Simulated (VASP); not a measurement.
# AlP: GW quasiparticle gap, part 2 of 3

Aim: the quasiparticle gap of AlP, and what it costs to get it. The cell is of the zinc-blende type, one of the forms listed for this formula. The start is a computed cell from the Materials Project.

VASP 6.6.1, plane waves and PAW; the level of theory is named at each step.

So far, gap on the k-mesh (eV): step 3 (empty bands, k-mesh 4×4×4) 1.57.

## (4) G0W0, k-mesh 4×4×4

This step: G0W0 on PBE; plane waves and PAW (Al_GW, P_GW) (VASP 6.6.1).

G0W0 keeps orbitals and screening fixed and shifts each of the lowest NBANDSGW levels once.

INCAR

```
SYSTEM = AlP
PREC = Accurate
ENCUT = 300
ISMEAR = 0
SIGMA = 0.01
LREAL = .FALSE.
GGA = PE
NBANDS = 96
ALGO = EVGW0
NELMGW = 1
ENCUTGW = 100
NOMEGA = 48
PRECFOCK = Fast
NBANDSGW = 16
LWAVE = .FALSE.
LCHARG = .FALSE.
```

POSCAR

```
AlP
1.0
    0.0000000000      2.7364837130      2.7364837130
    2.7364837130      0.0000000000      2.7364837130
    2.7364837130      2.7364837130      0.0000000000
Al P
1 1
Direct
    0.0000000000      0.0000000000      0.0000000000
    0.7500000000      0.7500000000      0.7500000000
```

KPOINTS

```
Automatic mesh
0
Gamma
4 4 4
0 0 0
```

PAW data sets: Al_GW and P_GW (PBE family, release 64).

Started as:

```
mpirun -np 8 vasp_std
```

What it wrote:

```text
[banner, memory and clock lines left out]
running    8 mpi-ranks, on    1 nodes
 distrk:  each k-point on    8 cores,    1 groups
 distr:  one band on    1 cores,    8 groups

 POSCAR found type information on POSCAR AlP
 POSCAR found :  2 types and       2 ions
 [... a notice as in an earlier step ...]

|                                                                             |
|           W    W    AA    RRRRR   N    N  II  N    N   GGGG   !!!           |
|           W    W   A  A   R    R  NN   N  II  NN   N  G    G  !!!           |
|           W    W  A    A  R    R  N N  N  II  N N  N  G       !!!           |
|           W WW W  AAAAAA  RRRRR   N  N N  II  N  N N  G  GGG   !            |
|           WW  WW  A    A  R   R   N   NN  II  N   NN  G    G                |
|           W    W  A    A  R    R  N    N  II  N    N   GGGG   !!!           |
|                                                                             |
|     The default for ENCUTGWSOFT is different in this version of VASP.       |
|     please manually set ENCUTGWSOFT =100 in the INCAR file.                 |
|                                                                             |

 LDA part: xc-table for (Slater+PW92), standard interpolation
 found WAVECAR, reading the header
 POSCAR, INCAR and KPOINTS ok, starting setup
 FFT: planning ... GRIDC
 FFT: planning ... GRID_SOFT
 FFT: planning ... GRID
 reading WAVECAR
 the WAVECAR file was read successfully
 initial charge from wavefunction
 available memory per node:     67.28 GB, setting MAXMEM to     68895

 The Fermi energy was updated, please check that it is located mid-gap
 values below the HOMO (VB) or above the LUMO (CB) will cause erroneous energies
 E-fermi :   4.6291

 calculate exact exchange contribution
 the WAVEDER file was read successfully
energies w=
    0.000    0.000    0.653    0.000    1.303    0.000    1.947    0.000
    2.585    0.000    3.213    0.000    3.831    0.000    4.438    0.000
    5.034    0.000    5.619    0.000    6.193    0.000    6.758    0.000
    7.315    0.000    7.865    0.000    8.411    0.000    8.953    0.000
    9.494    0.000   10.037    0.000   10.583    0.000   11.135    0.000
   11.695    0.000   12.268    0.000   12.856    0.000   13.463    0.000
   14.093    0.000   14.751    0.000   15.443    0.000   16.175    0.000
   16.954    0.000   17.792    0.000   18.697    0.000   19.684    0.000
   20.770    0.000   21.976    0.000   23.331    0.000   24.868    0.000
   26.634    0.000   28.692    0.000   31.129    0.000   34.067    0.000
   37.684    0.000   42.253    0.000   48.209    0.000   56.293    0.000
   67.878    0.000   85.826    0.000  117.251    0.000  186.109    0.000
 responsefunction array rank=     104
 LDA part: xc-table for (Slater+PW92), standard interpolation

 min. memory requirement per mpi rank     65.6 MB, per node    524.9 MB

 allocating   6 responsefunctions rank=   104
 shmem allocating  48 responsefunctions rank=   104
 response function shared by NCSHMEM nodes    1
 Doing            6  frequencies on each core in blocks of           48
NQ=   1    0.0000    0.0000    0.0000,
|.........|.........|.........|.........|.........|.........|.........|.........
 performed         71000 updates of chi_q(r,r)
 total number of BLAS operations          4.54 Gflops
NQ=   2    0.2500    0.0000    0.0000,
|.........|.........|.........|.........|.........|.........|.........|.........
 performed        228000 updates of chi_q(r,r)
 total number of BLAS operations         15.93 Gflops
NQ=   3    0.5000    0.0000    0.0000,
|.........|.........|.........|.........|.........|.........|.........|.........
 performed        361000 updates of chi_q(r,r)
 total number of BLAS operations         24.55 Gflops
NQ=   4    0.2500    0.2500    0.0000,
|.........|.........|.........|.........|.........|.........|.........|.........
 performed        518000 updates of chi_q(r,r)
 total number of BLAS operations         33.46 Gflops
NQ=   5    0.5000    0.2500    0.0000,
|.........|.........|.........|.........|.........|.........|.........|.........
 performed        743000 updates of chi_q(r,r)
 total number of BLAS operations         49.38 Gflops
NQ=   6   -0.2500    0.2500    0.0000,
|.........|.........|.........|.........|.........|.........|.........|.........
 performed        943000 updates of chi_q(r,r)
 total number of BLAS operations         63.27 Gflops
NQ=   7    0.5000    0.5000    0.0000,
|.........|.........|.........|.........|.........|.........|.........|.........
 performed       1057000 updates of chi_q(r,r)
 total number of BLAS operations         71.03 Gflops
NQ=   8   -0.2500    0.5000    0.2500,
|.........|.........|.........|.........|.........|.........|.........|.........
 performed       1208000 updates of chi_q(r,r)
 total number of BLAS operations         83.16 Gflops
 resolving degeneracies of screened two electron integrals

 calculate QP shifts <psi_nk| G(iteration)W_0 |psi_nk>: iteration 1
 entering main loop
```

Elapsed: 12 s, on 8 MPI ranks of Intel Xeon Platinum 8259CL at 2.50GHz (Skylake/Cascade Lake), shared host; peak memory 1.1 GiB.

OUTCAR, selected parts (step 4):

```text
The static configuration has the point symmetry T_d .

 Found      8 irreducible k-points:

   k-points           NKPTS =      8   k-points in BZ     NKDIM =     64   number of bands    NBANDS=     96

   NELECT =       8.0000    total number of electrons

 E-fermi :   4.6291

 QP shifts <psi_nk| G(iteration)W_0 |psi_nk>: iteration 1
 for sc-GW calculations column KS-energies equals QP-energies in previous step
 and V_xc(KS)=  KS-energies - (<T + V_ion + V_H > + <T+V_H+V_ion>^1  + <V_x>^1)
 k-point   1 :       0.0000    0.0000    0.0000
  band No.  KS-energies  QP-energies   sigma(KS)   V_xc(KS)     V^pw_x(r,r')   Z            occupation Imag(sigma)
      1      -7.6285      -8.1607     -11.8604     -11.0637     -18.3869       0.6678       2.0000       1.2850
      2       3.8428       3.3052     -12.6556     -11.9490     -14.1401       0.7609       2.0000       0.0679
      3       3.8428       3.3052     -12.6556     -11.9490     -14.1401       0.7609       2.0000       0.0679
      4       3.8428       3.3052     -12.6556     -11.9490     -14.1401       0.7609       2.0000       0.0679
      5       7.0771       7.4522      -9.6410     -10.1284      -5.4737       0.7696       0.0000      -0.0921
      6       8.3691       8.7524      -9.1222      -9.6277      -4.8208       0.7583       0.0000      -0.0979
      7       8.3691       8.7524      -9.1222      -9.6277      -4.8208       0.7583       0.0000      -0.0979
      8       8.3691       8.7524      -9.1222      -9.6277      -4.8208       0.7583       0.0000      -0.0979
    ...

 k-point   2 :       0.2500    0.0000    0.0000
  band No.  KS-energies  QP-energies   sigma(KS)   V_xc(KS)     V^pw_x(r,r')   Z            occupation Imag(sigma)
      1      -6.9749      -7.4846     -11.9977     -11.2621     -18.3200       0.6930       2.0000       1.1909
      2       0.6729       0.0376     -11.6502     -10.7780     -14.0754       0.7284       2.0000       0.1270
      3       3.4009       2.8400     -12.4687     -11.7270     -14.0542       0.7564       2.0000       0.0727
      4       3.4009       2.8400     -12.4687     -11.7270     -14.0542       0.7564       2.0000       0.0727
      5       7.1255       7.4741      -9.2140      -9.6669      -5.1341       0.7697       0.0000      -0.0872
      6       8.9591       9.3389      -9.1279      -9.6299      -4.6622       0.7566       0.0000      -0.1114
      7       8.9591       9.3389      -9.1279      -9.6299      -4.6622       0.7566       0.0000      -0.1114
      8      10.7251      11.0706      -9.8664     -10.3320      -4.9756       0.7419       0.0000      -0.1685
    ...

 k-point   3 :       0.5000    0.0000    0.0000
  band No.  KS-energies  QP-energies   sigma(KS)   V_xc(KS)     V^pw_x(r,r')   Z            occupation Imag(sigma)
      1      -5.9604      -6.4060     -12.4240     -11.7885     -18.4356       0.7012       2.0000       1.0215
      2      -1.6702      -2.3619     -10.9736      -9.9815     -14.4497       0.6971       2.0000       0.2627
      3       3.0803       2.4917     -12.4194     -11.6405     -14.1322       0.7557       2.0000       0.0778
      4       3.0803       2.4917     -12.4194     -11.6405     -14.1322       0.7557       2.0000       0.0778
      5       6.6153       6.9487      -9.2022      -9.6341      -5.2610       0.7721       0.0000      -0.0806
      6       8.6361       8.9753      -8.8119      -9.2567      -4.4356       0.7628       0.0000      -0.1040
      7       8.6361       8.9753      -8.8119      -9.2567      -4.4356       0.7628       0.0000      -0.1040
      8      12.0875      12.0814      -8.1438      -8.1355      -2.8004       0.7444       0.0000      -0.2731
    ...

[... 7 parts as in an earlier step ...]

[... 5 further parts left out ...]
```

Numbers from this step:

```
quasiparticle gap on the mesh                 : 2.215 eV
smallest direct quasiparticle gap on the mesh : 4.147 eV
gap of the starting orbitals on the mesh      : 1.573 eV
```

GW takes the gap from 1.573 to 2.215 eV. The value holds for 96 bands, ENCUTGW = 100 eV and this mesh, and isn't shown to be converged in them.

## (5) Ground state, k-mesh 6×6×6

This step: PBE; plane waves and PAW (Al_GW, P_GW) (VASP 6.6.1).

The orbitals come from a self-consistent PBE run. A small SIGMA keeps every occupation at zero or full.

INCAR

```
SYSTEM = AlP
PREC = Accurate
ENCUT = 300
EDIFF = 1E-08
NELM = 100
ISMEAR = 0
SIGMA = 0.01
LREAL = .FALSE.
ALGO = Normal
GGA = PE
NBANDS = 10
LORBIT = 11
LWAVE = .TRUE.
LCHARG = .FALSE.
KPAR = 8
```

POSCAR is that of step 4.

KPOINTS

```
Automatic mesh
0
Gamma
6 6 6
0 0 0
```

Started as:

```
mpirun -np 8 vasp_std
```

What it wrote:

```text
[banner, memory and clock lines left out]
running    8 mpi-ranks, on    1 nodes
[...]
[... a notice as in an earlier step ...]

 LDA part: xc-table for (Slater+PW92), standard interpolation
 POSCAR, INCAR and KPOINTS ok, starting setup
[...]
entering main loop
       N       E                     dE             d eps       ncg     rms          rms(c)
DAV:   1     0.888383570696E+01    0.88838E+01   -0.29548E+03   320   0.491E+02
DAV:   2    -0.992290938335E+01   -0.18807E+02   -0.17794E+02   452   0.917E+01
DAV:   3    -0.107132298786E+02   -0.79032E+00   -0.78908E+00   450   0.183E+01
DAV:   4    -0.107212100321E+02   -0.79802E-02   -0.79784E-02   422   0.203E+00
[...]
DAV:  14    -0.103681613561E+02    0.46847E-07   -0.69282E-09   376   0.559E-04    0.944E-05
DAV:  15    -0.103681613394E+02    0.16697E-07   -0.15927E-09   232   0.215E-04    0.223E-05
DAV:  16    -0.103681613409E+02   -0.15095E-08   -0.22211E-10   220   0.116E-04
   1 F= -.10368161E+02 E0= -.10368161E+02  d E =-.228046E-53
 writing wavefunctions
```

Wall time 3.2 s (8 MPI ranks); peak memory 1.1 GiB.

From OUTCAR (step 5):

```text
  Total        0.3677771      0.3677771      0.3677771      0.0000000      0.0000000      0.0000000
  in kB       14.3776092     14.3776092     14.3776092      0.0000000      0.0000000      0.0000000
  external PRESSURE =      14.3776092 kB  Pullay stress =       0.0000000 kB

 POSITION                                       TOTAL-FORCE (eV/Angst)
 -----------------------------------------------------------------------------------
      0.00000      0.00000      0.00000        -0.000000     -0.000000      0.000000
      4.10473      4.10473      4.10473         0.000000      0.000000     -0.000000
 -----------------------------------------------------------------------------------
    total drift:                                0.000002      0.000002      0.000002

  FREE ENERGIE OF THE ION-ELECTRON SYSTEM (eV)
  ---------------------------------------------------
  free  energy   TOTEN  =       -10.3681613409 eV

  energy  without entropy=      -10.3681613409  energy(sigma->0) =      -10.36816134

[... 1 part as in an earlier step ...]

[... 2 further parts left out ...]
[key lines of the parts left out:]
E-fermi :   3.9158
```

The cell has a gap of 1.59 eV on this mesh.

The run ends at a pressure of 1.44 GPa.

## (6) Empty bands, k-mesh 6×6×6

The empty bands are made again, for the run that follows.

INCAR

```
SYSTEM = AlP
PREC = Accurate
ENCUT = 300
ISMEAR = 0
SIGMA = 0.01
LREAL = .FALSE.
GGA = PE
NBANDS = 96
ALGO = Exact
NELM = 1
LWAVE = .TRUE.
LCHARG = .FALSE.
LOPTICS = .TRUE.
NEDOS = 1000
CSHIFT = 0.1
```

POSCAR is that of step 5.

KPOINTS is that of step 5.

Started as:

```
mpirun -np 8 vasp_std
```

What it wrote:

```text
[... set-up lines as in an earlier step ...]
 entering main loop
       N       E                     dE             d eps       ncg     rms          rms(c)
DIA:   1    -0.103681613404E+02   -0.10368E+02    0.00000E+00     0   0.000E+00
   1 F= -.10368161E+02 E0= -.10368161E+02  d E =-.270365E-54
 writing wavefunctions
 optical routines
 imaginary and real dielectric function
 recalculating local potential from charge density
 direction            1
 direction            2
 direction            3
```

It took 4 s on 8 MPI ranks; peak memory 0.97 GiB; 27 s of CPU time.

From OUTCAR (step 6):

```text
  Total        0.3677868      0.3677868      0.3677868      0.0000000      0.0000000      0.0000000
  in kB       14.3779887     14.3779887     14.3779887      0.0000000      0.0000000      0.0000000
  external PRESSURE =      14.3779887 kB  Pullay stress =       0.0000000 kB

 POSITION                                       TOTAL-FORCE (eV/Angst)
 -----------------------------------------------------------------------------------
      0.00000      0.00000      0.00000         0.000000     -0.000000     -0.000000
      4.10473      4.10473      4.10473        -0.000000      0.000000      0.000000
 -----------------------------------------------------------------------------------
    total drift:                                0.000002      0.000002      0.000002

  FREE ENERGIE OF THE ION-ELECTRON SYSTEM (eV)
  ---------------------------------------------------
  free  energy   TOTEN  =       -10.3681613404 eV

  energy  without entropy=      -10.3681613404  energy(sigma->0) =      -10.36816134

[... 1 part as in an earlier step ...]

[... 2 further parts left out ...]
[key lines of the parts left out:]
E-fermi :   3.9167
```

## (7) G0W0, k-mesh 6×6×6

This step: G0W0 on PBE; plane waves and PAW (Al_GW, P_GW) (VASP 6.6.1).

The mesh goes to 6×6×6.

INCAR

```
SYSTEM = AlP
PREC = Accurate
ENCUT = 300
ISMEAR = 0
SIGMA = 0.01
LREAL = .FALSE.
GGA = PE
NBANDS = 96
ALGO = EVGW0
NELMGW = 1
ENCUTGW = 100
NOMEGA = 48
PRECFOCK = Fast
NBANDSGW = 16
LWAVE = .FALSE.
LCHARG = .FALSE.
```

POSCAR is that of step 6.

KPOINTS is that of step 6.

Started as:

```
mpirun -np 8 vasp_std
```

What it wrote:

```text
[banner, memory and clock lines left out]
running    8 mpi-ranks, on    1 nodes
[...]
[... a notice as in an earlier step ...]

 [... a notice as in an earlier step ...]

 LDA part: xc-table for (Slater+PW92), standard interpolation
 found WAVECAR, reading the header
 POSCAR, INCAR and KPOINTS ok, starting setup
[...]
reading WAVECAR
 the WAVECAR file was read successfully
 initial charge from wavefunction
 available memory per node:     67.24 GB, setting MAXMEM to     68857

 The Fermi energy was updated, please check that it is located mid-gap
 values below the HOMO (VB) or above the LUMO (CB) will cause erroneous energies
 E-fermi :   4.6057

 calculate exact exchange contribution
 the WAVEDER file was read successfully
energies w=
    0.000    0.000    0.600    0.000    1.198    0.000    1.790    0.000
    2.377    0.000    2.954    0.000    3.523    0.000    4.081    0.000
    4.628    0.000    5.166    0.000    5.694    0.000    6.213    0.000
[...]
total number of BLAS operations        372.30 Gflops
NQ=  12   -0.3333    0.3333    0.0000,
|.........|.........|.........|.........|.........|.........|.........|.........
 performed       6107000 updates of chi_q(r,r)
 total number of BLAS operations        419.87 Gflops
NQ=  13    0.5000    0.5000    0.0000,
|.........|.........|.........|.........|.........|.........|.........|.........
 performed       6407000 updates of chi_q(r,r)
 total number of BLAS operations        440.20 Gflops
NQ=  14    0.5000    0.3333    0.1667,
|.........|.........|.........|.........|.........|.........|.........|.........
 performed       7180000 updates of chi_q(r,r)
 total number of BLAS operations        491.44 Gflops
NQ=  15   -0.3333    0.3333    0.1667,
|.........|.........|.........|.........|.........|.........|.........|.........
 performed       7904000 updates of chi_q(r,r)
 total number of BLAS operations        542.63 Gflops
NQ=  16   -0.3333    0.5000    0.1667,
|.........|.........|.........|.........|.........|.........|.........|.........
 performed       8489000 updates of chi_q(r,r)
 total number of BLAS operations        587.65 Gflops
 resolving degeneracies of screened two electron integrals

 calculate QP shifts <psi_nk| G(iteration)W_0 |psi_nk>: iteration 1
 entering main loop
```

Run time: 63 s. Hardware: 8 MPI ranks; peak memory 1.5 GiB.

OUTCAR, selected parts (step 7):

```text
 QP shifts <psi_nk| G(iteration)W_0 |psi_nk>: iteration 1
 for sc-GW calculations column KS-energies equals QP-energies in previous step
 and V_xc(KS)=  KS-energies - (<T + V_ion + V_H > + <T+V_H+V_ion>^1  + <V_x>^1)
 k-point   1 :       0.0000    0.0000    0.0000
  band No.  KS-energies  QP-energies   sigma(KS)   V_xc(KS)     V^pw_x(r,r')   Z            occupation Imag(sigma)
      1      -7.6581      -8.1450     -11.7985     -11.0691     -18.4007       0.6675       2.0000       1.2572
      2       3.8090       3.2772     -12.6446     -11.9441     -13.9440       0.7591       2.0000       0.0597
      3       3.8090       3.2772     -12.6446     -11.9441     -13.9440       0.7591       2.0000       0.0597
      4       3.8090       3.2772     -12.6446     -11.9441     -13.9440       0.7591       2.0000       0.0597
      5       7.0484       7.4314      -9.6386     -10.1361      -5.6734       0.7699       0.0000      -0.0783
      6       8.3571       8.7552      -9.1125      -9.6359      -4.9031       0.7608       0.0000      -0.0904
      7       8.3571       8.7552      -9.1125      -9.6359      -4.9031       0.7608       0.0000      -0.0904
      8       8.3571       8.7552      -9.1125      -9.6359      -4.9031       0.7608       0.0000      -0.0904
    ...

[... 1 part as in an earlier step ...]

[... 2 further parts left out ...]
[key lines of the parts left out:]
E-fermi :   4.6057
```

The gap is now 2.254 eV, +38 meV against the GW run before.

(Part 2 of 3 ends here.)

[Lines on the potential files, build, host, timing and source positions are cut from VASP's logs without a mark.]

[Logs are printed without paths, hosts, clocks, repeated set-up lines and the standing remarks that a program may print on its own settings, such as how far it seeks lower states.]

[Hosts, paths, dates, database ids (printed as entryN), source tags and the programs' standing remarks are cut or masked in the printed files.]

[Pressures printed for these runs are not shown converged in the cutoff: they can be off by several GPa and have the wrong sign.]

[In band tables of VASP the shares of atoms and orbitals are scaled to a sum of 1 inside the atoms' spheres.]
